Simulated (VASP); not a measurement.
# EuAlSi (P-6m2) in VASP: single point with PBEsol

Aim: the single point of EuAlSi with PBEsol.

Everything below comes from runs of VASP 6.6.1. Logs are shortened: lines on timing, memory, paths and dates and some standing lists are left out, and cuts for length are marked.

### 1 The cell of the first run

The structure is hexagonal, space group P-6m2 (No. 187). The conventional cell has a = 4.215 Å, b = 4.215 Å, c = 4.487 Å, α = 90.00°, β = 90.00°, γ = 120.00°. Within 4.5 Å of Eu (site symmetry -6m2) lie 6 Al at 3.31 Å and 6 Si at 3.31 Å and 8 Eu at 4.22 to 4.49 Å. Within 3.4 Å of Al (site symmetry -6m2) lie 3 Si at 2.43 Å and 6 Eu at 3.31 Å. Within 3.4 Å of Si (site symmetry -6m2) lie 3 Al at 2.43 Å and 6 Eu at 3.31 Å.

### 2 Single point, PBEsol, collinear spin, ferromagnetic start

File INCAR:

```
SYSTEM = EuAlSi
PREC = Accurate ; ENCUT = 600
EDIFF = 1E-6 ; ISMEAR = -1
SIGMA = 0.15 ; LREAL = .FALSE.
LASPH = .TRUE. ; NELM = 200
ALGO = Normal ; ISIF = 2
LWAVE = .FALSE. ; LCHARG = .TRUE.
ISPIN = 2 ; MAGMOM = 7 0 0
LORBIT = 11 ; LMAXMIX = 6
GGA = PS ; LELF = .TRUE.
LVHAR = .TRUE. ; NBANDS = 23
GGA_COMPAT = .FALSE.
```

File KPOINTS:

```
regular mesh
0
G
  6 6 5
  0 0 0
```

File POSCAR:

```
EuAlSi
1.0
    4.2152990000      0.0000000000      0.0000000000
   -2.1076490000      3.6505560000      0.0000000000
    0.0000000000      0.0000000000      4.4866800000
Eu Al Si
1 1 1
Direct
    0.0000000000      0.0000000000      0.0000000000
    0.6666670000      0.3333330000      0.5000000000
    0.3333330000      0.6666670000      0.5000000000
```

Potentials or basis: VASP PAW PBE potentials, release 64 (Eu, Al, Si).

Started as:

```console
$ cat potpaw_PBE.64/Eu/POTCAR potpaw_PBE.64/Al/POTCAR potpaw_PBE.64/Si/POTCAR > POTCAR
$ mpirun -np 1 vasp_std > vasp.out
```

OUTCAR:

```text
SYSTEM = EuAlSi
   PREC = Accurate
   ENCUT = 600
   EDIFF = 1E-6
   ISMEAR = -1
   LREAL = .FALSE.
   LASPH = .TRUE.
   NELM = 200
   ISIF = 2
   ISPIN = 2
   LORBIT = 11
   GGA = PS

 ion  position               nearest neighbor table
   1  0.000  0.000  0.000-   2 3.31   3 3.31   2 3.31   3 3.31   3 3.31   3 3.31   2 3.31   2 3.31
                             2 3.31   2 3.31   3 3.31   3 3.31
   2  0.667  0.333  0.500-   3 2.43   3 2.43   3 2.43   1 3.31   1 3.31   1 3.31   1 3.31   1 3.31
                             1 3.31
   3  0.333  0.667  0.500-   2 2.43   2 2.43   2 2.43   1 3.31   1 3.31   1 3.31   1 3.31   1 3.31
                             1 3.31

  LATTYP: Found a hexagonal cell.
 ALAT       =     4.2152990000
 C/A-ratio  =     1.0643800120

  Lattice vectors:

 A1 = (   4.2152990000,   0.0000000000,   0.0000000000)
 A2 = (  -2.1076490000,   3.6505560000,   0.0000000000)
 A3 = (   0.0000000000,   0.0000000000,   4.4866800000)

Analysis of symmetry for initial positions (statically):
=====================================================================
 Subroutine PRICEL returns:
 Original cell was already a primitive cell.

 Routine SETGRP: Setting up the symmetry group for a
 hexagonal supercell.

 Subroutine GETGRP returns: Found 12 space group operations
 (whereof 12 operations were pure point group operations)
 out of a pool of 24 trial point group operations.

The static configuration has the point symmetry D_3h.

Analysis of symmetry for dynamics (positions and initial velocities):
=====================================================================
 Subroutine PRICEL returns:
 Original cell was already a primitive cell.

 Routine SETGRP: Setting up the symmetry group for a
 hexagonal supercell.

 Subroutine GETGRP returns: Found 12 space group operations
 (whereof 12 operations were pure point group operations)
 out of a pool of 24 trial point group operations.

The dynamic configuration has the point symmetry D_3h.

Analysis of structural, dynamic, and magnetic symmetry:
=====================================================================
 Subroutine PRICEL returns:
 Original cell was already a primitive cell.

 Routine SETGRP: Setting up the symmetry group for a
 hexagonal supercell.

 Subroutine GETGRP returns: Found 12 space group operations
 (whereof 12 operations were pure point group operations)
 out of a pool of 24 trial point group operations.

The overall configuration has the point symmetry D_3h.

 Subroutine INISYM returns: Found 12 space group operations
 (whereof 12 operations are pure point group operations),
 and found     1 'primitive' translations

----------------------------------------------------------------------------------------

                                     Primitive cell

  volume of cell :      69.0419

  direct lattice vectors                    reciprocal lattice vectors
     4.215299000  0.000000000  0.000000000     0.237231096  0.136965405  0.000000000
    -2.107649000  3.650556000  0.000000000     0.000000000  0.273930875  0.000000000
     0.000000000  0.000000000  4.486680000     0.000000000  0.000000000  0.222881953

  length of vectors
     4.215299000  4.215298734  4.486680000     0.273930858  0.273930875  0.222881953

  position of ions in fractional coordinates (direct lattice)
     0.000000000  0.000000000  0.000000000
     0.666667000  0.333333000  0.500000000
     0.333333000  0.666667000  0.500000000

  ion indices of the primitive-cell ions
   primitive index   ion index
                 1           1
                 2           2
                 3           3

----------------------------------------------------------------------------------------

 KPOINTS: regular mesh

Automatic generation of k-mesh.
 Grid dimensions read from file:
 generate k-points for:    6    6    5

 Generating k-lattice:

  Cartesian coordinates                     Fractional coordinates (reciprocal lattice)
     0.039538516  0.022827568  0.000000000     0.166666667  0.000000000  0.000000000
     0.000000000  0.045655146  0.000000000     0.000000000  0.166666667  0.000000000
     0.000000000  0.000000000  0.044576391     0.000000000  0.000000000  0.200000000

  Length of vectors
     0.045655143  0.045655146  0.044576391

  Shift w.r.t. Gamma in fractional coordinates (k-lattice)
     0.000000000  0.000000000  0.000000000

 Subroutine IBZKPT returns following result:
 ===========================================

 Found     21 irreducible k-points:

 Following reciprocal coordinates:
            Coordinates               Weight
  0.000000  0.000000  0.000000      1.000000
  0.166667  0.000000  0.000000      6.000000
  0.333333  0.000000  0.000000      6.000000
  0.500000  0.000000  0.000000      3.000000
  0.166667  0.166667  0.000000      6.000000
  0.333333  0.166667  0.000000     12.000000
[... 13 lines left out ...]
  0.333333  0.166667  0.400000     24.000000
  0.333333  0.333333  0.400000      4.000000
   k-points           NKPTS =     21   k-points in BZ     NKDIM =     21   number of bands    NBANDS=     23
   number of dos      NEDOS =    301   number of ions     NIONS =      3
   total plane-waves  NPLWV =  46656
   dimension x,y,z NGX =    36 NGY =   36 NGZ =   36
   dimension x,y,z NGXF=    72 NGYF=   72 NGZF=   72
   ions per type =               1   1   1
   NGX,Y,Z   is equivalent  to a cutoff of  14.20, 14.20, 13.34 a.u.
   NGXF,Y,Z  is equivalent  to a cutoff of  28.40, 28.40, 26.68 a.u.
 SYSTEM =  EuAlSi
   PREC   = accura    normal or accurate (medium, high low for compatibility)
   ISTART =      0    job   : 0-new  1-cont  2-samecut
   ICHARG =      2    charge: 1-file 2-atom 10-const
   ISPIN  =      2    spin polarized calculation?
   LNONCOLLINEAR =      F non collinear calculations
   LSORBIT =      F    spin-orbit coupling
   LASPH  =      T    aspherical Exc in radial PAW
   ENCUT  =  600.0 eV  44.10 Ry    6.64 a.u.   8.42  8.42  8.96*2*pi/ulx,y,z
   NELM   =    200;   NELMIN=  2; NELMDL= -5     # of ELM steps
   EDIFF  = 0.1E-05   stopping-criterion for ELM
   LREAL  =      F    real-space projection
   EDIFFG = 0.1E-04   stopping-criterion for IOM
   NSW    =      0    number of steps for IOM
   IBRION =     -1    ionic relax: 0-MD 1-quasi-New 2-CG
   NFREE  =      0    steps in history (QN), initial steepest desc. (CG)
   ISIF   =      2    stress and relaxation
   ISYM   =      2    0-nonsym 1-usesym 2-fastsym
   POTIM  = 0.5000    time-step for ionic-motion
   TEBEG  =    0.0;   TEEND  =   0.0 temperature during run
   PSTRESS=    0.0 pullay stress
   NELECT =      24.0000    total number of electrons
   NUPDOWN=      -1.0000    fix difference up-down
   EMIN   =  10.00;   EMAX   =-10.00  energy-range for DOS
   EFERMI =   0.00;   METHOD = LEGACY
   ISMEAR =    -1;   SIGMA  =   0.15  broadening in eV -4-tet -1-fermi 0-gaus
   EFERMI_NEDOS =   21; number of points for ismear=-14 and -15
   IALGO  =     38    algorithm
   IMIX   =      4    mixing-type and parameters
     AMIX     =   0.40;   BMIX     =  1.00
     AMIX_MAG =   1.60;   BMIX_MAG =  1.00
  volume/ion in A,a.u.               =      23.01       155.31
  Fermi-wavevector in a.u.,A,eV,Ry     =   1.151086  2.175237 18.027703  1.324999
  Thomas-Fermi vector in A             =   2.287746
   LORBIT       =     11    0 simple, 1 ext, 2 COOP (PROOUT), +10 PAW based schemes
   GGA     = PS    functional components
   LHFCALC =     F    Hartree Fock is set to
   AEXX    =    0.0000 exact exchange contribution
   IVDW    =     0    specifies the selected vdW correction
   LEPSILON=     F    determine dielectric tensor
   LRPA    =     F    only Hartree local field effects (RPA)
 spin polarized calculation
  energy-cutoff  :      600.00
  volume of cell :       69.04
 maximum number of plane-waves:      2328
 NGX is ok and might be reduce to    36
   NGX = 17   NGY = 17   NGZ = 17

 number of electron      23.9999998 magnetization       6.8863652

 Free energy of the ion-electron system (eV)
  ---------------------------------------------------
  ext. energy  EPLUGINS =         0.00000000
  ---------------------------------------------------
  free energy    TOTEN  =       -23.28247073 eV

  energy without entropy =      -23.06812255  energy(sigma->0) =      -23.17529664

 E-fermi :   4.8024     XC(G=0): -10.0171

 val. band max:        4.7582103157   @ k =   0.1667   0.0000   0.0000
 cond. band min:       4.8496026049   @ k =   0.3333   0.3333   0.0000
 fundamental gap:      0.0913922892
 Fermi energy:         4.8023832512

 spin component 1

 k-point     1 :       0.0000    0.0000    0.0000
  band No.  band energies     occupation
      1     -36.5333      1.00000
      2     -15.2886      1.00000
      3     -15.1353      1.00000
      4     -15.1352      1.00000
      5      -5.0744      1.00000
      6       3.2326      0.99997
[... 15 lines left out ...]
     22       8.9794      0.00000
     23       8.9825      0.00000

 k-point     2 :       0.1667    0.0000    0.0000
  band No.  band energies     occupation
      1     -36.5314      1.00000
      2     -15.2812      1.00000
      3     -15.1824      1.00000
      4     -15.1459      1.00000
      5      -4.7645      1.00000
      6       1.7217      1.00000
[... 15 lines left out ...]
     22       8.8191      0.00000
     23       9.7522      0.00000

 k-point     3 :       0.3333    0.0000    0.0000
  band No.  band energies     occupation
      1     -36.5276      1.00000
      2     -15.2743      1.00000
      3     -15.2665      1.00000
      4     -15.1670      1.00000
      5      -3.9200      1.00000
      6      -0.2215      1.00000
[... 15 lines left out ...]
     22      10.4699      0.00000
     23      11.1052      0.00000
[... 417 lines left out ...]
 k-point    20 :       0.3333    0.1667    0.4000
  band No.  band energies     occupation
      1     -36.5241      1.00000
      2     -15.3306      1.00000
      3     -15.2797      1.00000
      4     -15.1923      1.00000
      5      -3.2170      1.00000
      6      -0.6376      1.00000
[... 15 lines left out ...]
     22       9.8578      0.00000
     23      10.3130      0.00000

 k-point    21 :       0.3333    0.3333    0.4000
  band No.  band energies     occupation
      1     -36.5232      1.00000
      2     -15.3245      1.00000
      3     -15.2495      1.00000
      4     -15.2494      1.00000
      5      -2.8797      1.00000
      6      -1.1048      1.00000
[... 15 lines left out ...]
     22       9.5112      0.00000
     23      10.4003      0.00000
 Fermi energy:         4.8023832512

 spin component 2

 k-point     1 :       0.0000    0.0000    0.0000
  band No.  band energies     occupation
      1     -33.5353      1.00000
      2     -13.1202      1.00000
      3     -12.9345      1.00000
      4     -12.9345      1.00000
      5      -4.9907      1.00000
      6       3.3428      0.99994
[... 15 lines left out ...]
     22       9.7673      0.00000
     23       9.7691      0.00000

 k-point     2 :       0.1667    0.0000    0.0000
  band No.  band energies     occupation
      1     -33.5327      1.00000
      2     -13.1095      1.00000
      3     -13.0004      1.00000
      4     -12.9487      1.00000
      5      -4.6744      1.00000
      6       1.8379      1.00000
[... 15 lines left out ...]
     22       9.5844      0.00000
     23      10.4183      0.00000

 k-point     3 :       0.3333    0.0000    0.0000
  band No.  band energies     occupation
      1     -33.5274      1.00000
      2     -13.1270      1.00000
      3     -13.0881      1.00000
      4     -12.9768      1.00000
      5      -3.8257      1.00000
      6      -0.1010      1.00000
[... 15 lines left out ...]
     22      10.9210      0.00000
     23      11.8046      0.00000
[... 417 lines left out ...]
 k-point    20 :       0.3333    0.1667    0.4000
  band No.  band energies     occupation
      1     -33.5226      1.00000
      2     -13.1798      1.00000
      3     -13.1278      1.00000
      4     -13.0095      1.00000
      5      -3.1750      1.00000
      6      -0.5418      1.00000
[... 15 lines left out ...]
     22      10.6885      0.00000
     23      11.0380      0.00000

 k-point    21 :       0.3333    0.3333    0.4000
  band No.  band energies     occupation
      1     -33.5213      1.00000
      2     -13.1697      1.00000
      3     -13.0876      1.00000
      4     -13.0860      1.00000
      5      -2.8599      1.00000
      6      -1.0186      1.00000
[... 15 lines left out ...]
     22      10.4211      0.00000
     23      11.0004      0.00000

------------------------ aborting loop because EDIFF is reached ----------------------------------------

  FORCE on cell =-STRESS in cart. coord.  units (eV):
  Direction    XX          YY          ZZ          XY          YZ          ZX
  --------------------------------------------------------------------------------------
  -------------------------------------------------------------------------------------
  Total       -0.9386523     -0.9386523     -1.9466413     -0.0000001     -0.0000000      0.0000000
  in kB      -21.7822544    -21.7822542    -45.1735289     -0.0000030     -0.0000000      0.0000000
  external PRESSURE =     -29.5793459 kB  Pullay stress =       0.0000000 kB

 VOLUME and BASIS-vectors are now :
 -----------------------------------------------------------------------------
  energy-cutoff  :      600.00
  volume of cell :       69.04
      direct lattice vectors                 reciprocal lattice vectors
     4.215299000  0.000000000  0.000000000     0.237231096  0.136965405  0.000000000
    -2.107649000  3.650556000  0.000000000     0.000000000  0.273930875  0.000000000
     0.000000000  0.000000000  4.486680000     0.000000000  0.000000000  0.222881953

 POSITION                                       TOTAL-FORCE (eV/Angst)
 -----------------------------------------------------------------------------------
      0.00000      0.00000      0.00000        -0.000000     -0.000000      0.000000
      2.10765      1.21685      2.24334        -0.000000     -0.000000      0.000000
     -0.00000      2.43371      2.24334         0.000000      0.000000      0.000000
 -----------------------------------------------------------------------------------
    total drift:                                0.000152     -0.000088     -0.000000

  FREE ENERGIE OF THE ION-ELECTRON SYSTEM (eV)
  ---------------------------------------------------
  free  energy   TOTEN  =       -23.2824707298 eV

  energy  without entropy=      -23.0681225470  energy(sigma->0) =      -23.17529664

 total charge

# of ion       s       p       d       f       tot
--------------------------------------------------
    1        2.030   5.700   0.411   6.509  14.650
    2        0.412   0.411   0.000   0.000   0.823
    3        0.750   0.922   0.000   0.000   1.672
--------------------------------------------------
tot          3.192   7.032   0.411   6.509  17.144

 magnetization (x)

# of ion       s       p       d       f       tot
--------------------------------------------------
    1       -0.010  -0.096   0.096   6.487   6.477
    2       -0.003   0.002   0.000   0.000  -0.001
    3       -0.005  -0.017   0.000   0.000  -0.022
--------------------------------------------------
tot         -0.018  -0.111   0.096   6.487   6.454
```

Run time: 55 s. Hardware: 1 thread of Intel Xeon 6975P-C (Granite Rapids), shared host; peak memory 0.29 GiB.

What came out:

| Quantity | Value |
| --- | --- |
| Free energy | -23.2825 eV |
| Pressure | -3.0 GPa |
| Net moment | 6.89 μB per cell |
| Site moments | Eu +6.48; Al -0.00; Si -0.02 μB |
| Valence electrons inside the program's atomic spheres | Eu 14.65; Al 0.82; Si 1.67 |

Caveat: the PAW data sets were made with another functional, which shifts forces and pressure a little; spin-orbit coupling is left out, which moves the levels of the heavy elements; semilocal functionals describe open f shells poorly, which spoils levels, moments and volumes. The state reached can hang on the start; a lower one may exist.
